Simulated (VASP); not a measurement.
A run of VASP 6.6.1:

File INCAR:

```
PREC = Accurate ; ENCUT = 520
EDIFF = 1E-6 ; ISMEAR = -1
SIGMA = 0.05 ; LREAL = F
LASPH = T ; NELM = 100
ALGO = Normal ; ISIF = 2
LWAVE = F ; LCHARG = F
GGA = PE ; NBANDS = 20
```

KPOINTS

```
regular mesh
0
Gamma
  9 9 5
```

POSCAR

```
VMo
1.0
    1.5372777900     -2.2240280561      0.0000000000
    1.5372777900      2.2240280561      0.0000000000
    0.0000000000      0.0000000000      4.2290126323
V Mo
1 1
Direct
    1.2634065077      0.5115036730      0.4999999252
   -0.0134065603     -0.0115037066      0.0000000000
```

Potentials or basis: VASP PAW PBE potentials, release 64 (V_sv, Mo_sv).

The run is started by

```sh
$ cat potpaw_PBE.64/V_sv/POTCAR potpaw_PBE.64/Mo_sv/POTCAR > POTCAR
$ mpirun -np 1 vasp_std > vasp.out
```

Hardware: 1 thread of Intel(R) Xeon(R) 6975P-C (Granite Rapids), with other jobs on the host.

**Question.** How long does it take, and how much memory?

**Answer.** Wall time 33 s on 1 thread of Intel(R) Xeon(R) 6975P-C (Granite Rapids) (shared host), peak memory 0.19 GiB. Counts: scf iterations 14, k points 123.
